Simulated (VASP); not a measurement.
LiI (rock salt): the band gap from VASP (plane waves, PAW) at several levels of theory. Gaps are without spin-orbit coupling. Each level names its cell: its own relaxed one, PBE's, or the starting one. A gap is the smallest over the k-mesh and a band path; hybrids may have named points in place of the path, and GW has the mesh alone. mBJ is a potential without an energy functional, so only the levels count. The errors mix the missing spin-orbit coupling with the functional's own.

| level | band gap (eV) | error against measurement (eV) |
|---|---|---|
| LDA (own cell) | 4.28 | -2.12 |
| PBE (starting cell) | 4.25 | -2.15 |
| PBEsol (own cell) | 4.31 | -2.09 |
| SCAN (own cell) | 5.03 | -1.37 |
| r2SCAN (own cell) | 5.08 | -1.32 |
| mBJ (TB09) (starting cell) | 5.42 | -0.98 |
| HSE06 (starting cell) | 5.26 | -1.14 |
| HSEsol (starting cell) | 5.13 | -1.27 |
| PBE0 (starting cell) | 5.92 | -0.48 |
| B3LYP (starting cell) | 5.78 | -0.62 |
| Hartree-Fock (starting cell) | 11.33 | +4.93 |

Measured: 6.40 eV (as given by Aguado et al., (1998), arXiv:cond-mat/9809176).

The cell of the LDA (own cell) run:

LiI has the cubic space group Fm-3m (No. 225), the rock salt structure, Pearson symbol cF8. Lattice parameters: a = b = c = 5.8049 Å, α = β = γ = 90.00°. Li on 4a sees 6 I at 2.902 Å (octahedral). I on 4b has 6 Li at 2.902 Å (octahedral). (Neighbours: up to the widest gap in distance over summed covalent radii, below 1.35, at either atom; cation-cation and far metal-metal contacts left out.)
(The calculation used a cell of 2 atoms; values per cell refer to that cell.)

Only levels that ran to the end are used. Left out are those held back, those with too coarse a band path, GW runs whose mesh misses a band edge, hybrids' fits of cells that aren't cubic and levels without matching references; a question may draw on a part of the rest.

The compound is LiI in the rock salt structure.
